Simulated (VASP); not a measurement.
Li2ZnSi, 8 atoms in the cell. It takes space group P6_3/mmc (No. 194, hexagonal). The conventional cell has a = 4.302 Å, b = 4.302 Å, c = 7.405 Å, α = 90.00°, β = 90.00°, γ = 120.00°. Around Zn (site symmetry -6m2) lie 8 Li at 2.48 to 2.77 Å. Si (site symmetry -3m) has 6 Li at 2.56 Å as nearest neighbours. Li (site symmetry 3m) is surrounded by 4 Li at 2.45 to 2.78 Å and 4 Zn at 2.48 to 2.77 Å and 3 Si at 2.56 Å. The cell comes from a database or a generator and needn't be the stable form of this composition.

| Item | Value |
| --- | --- |
| Program | VASP 6.6.1 |
| Task | optical spectrum |
| Functional | rSCAN |
| Dispersion | D4 |
| Potentials or basis | VASP PAW PBE potentials, release 64 (Zn_GW, Si_GW, Li_GW) |
| Cutoff | 550 eV |
| k mesh | 7 × 7 × 4 |
| Occupations | gaussian, width 0.01 eV |
| Spin | no spin polarisation |
| Further INCAR settings | ALGO = Normal; EDIFF = 1e-06; NBANDS = 50 |

Potentials or basis: VASP PAW PBE potentials, release 64 (Zn_GW, Si_GW, Li_GW).

Launch:

```console
$ cat potpaw_PBE.64/Zn_GW/POTCAR potpaw_PBE.64/Si_GW/POTCAR potpaw_PBE.64/Li_GW/POTCAR > POTCAR
$ mpirun -np 1 vasp_std > vasp.out
```

Hardware: 1 thread of AMD EPYC 7R13 Processor (Zen 3) (shared host).

Question: Estimate the wall time of this run.

Answer: Run time: 16 min on 1 thread of AMD EPYC 7R13 Processor (Zen 3), with other jobs on the host, peak memory 0.44 GiB. Counts: scf iterations 20, k points 24.
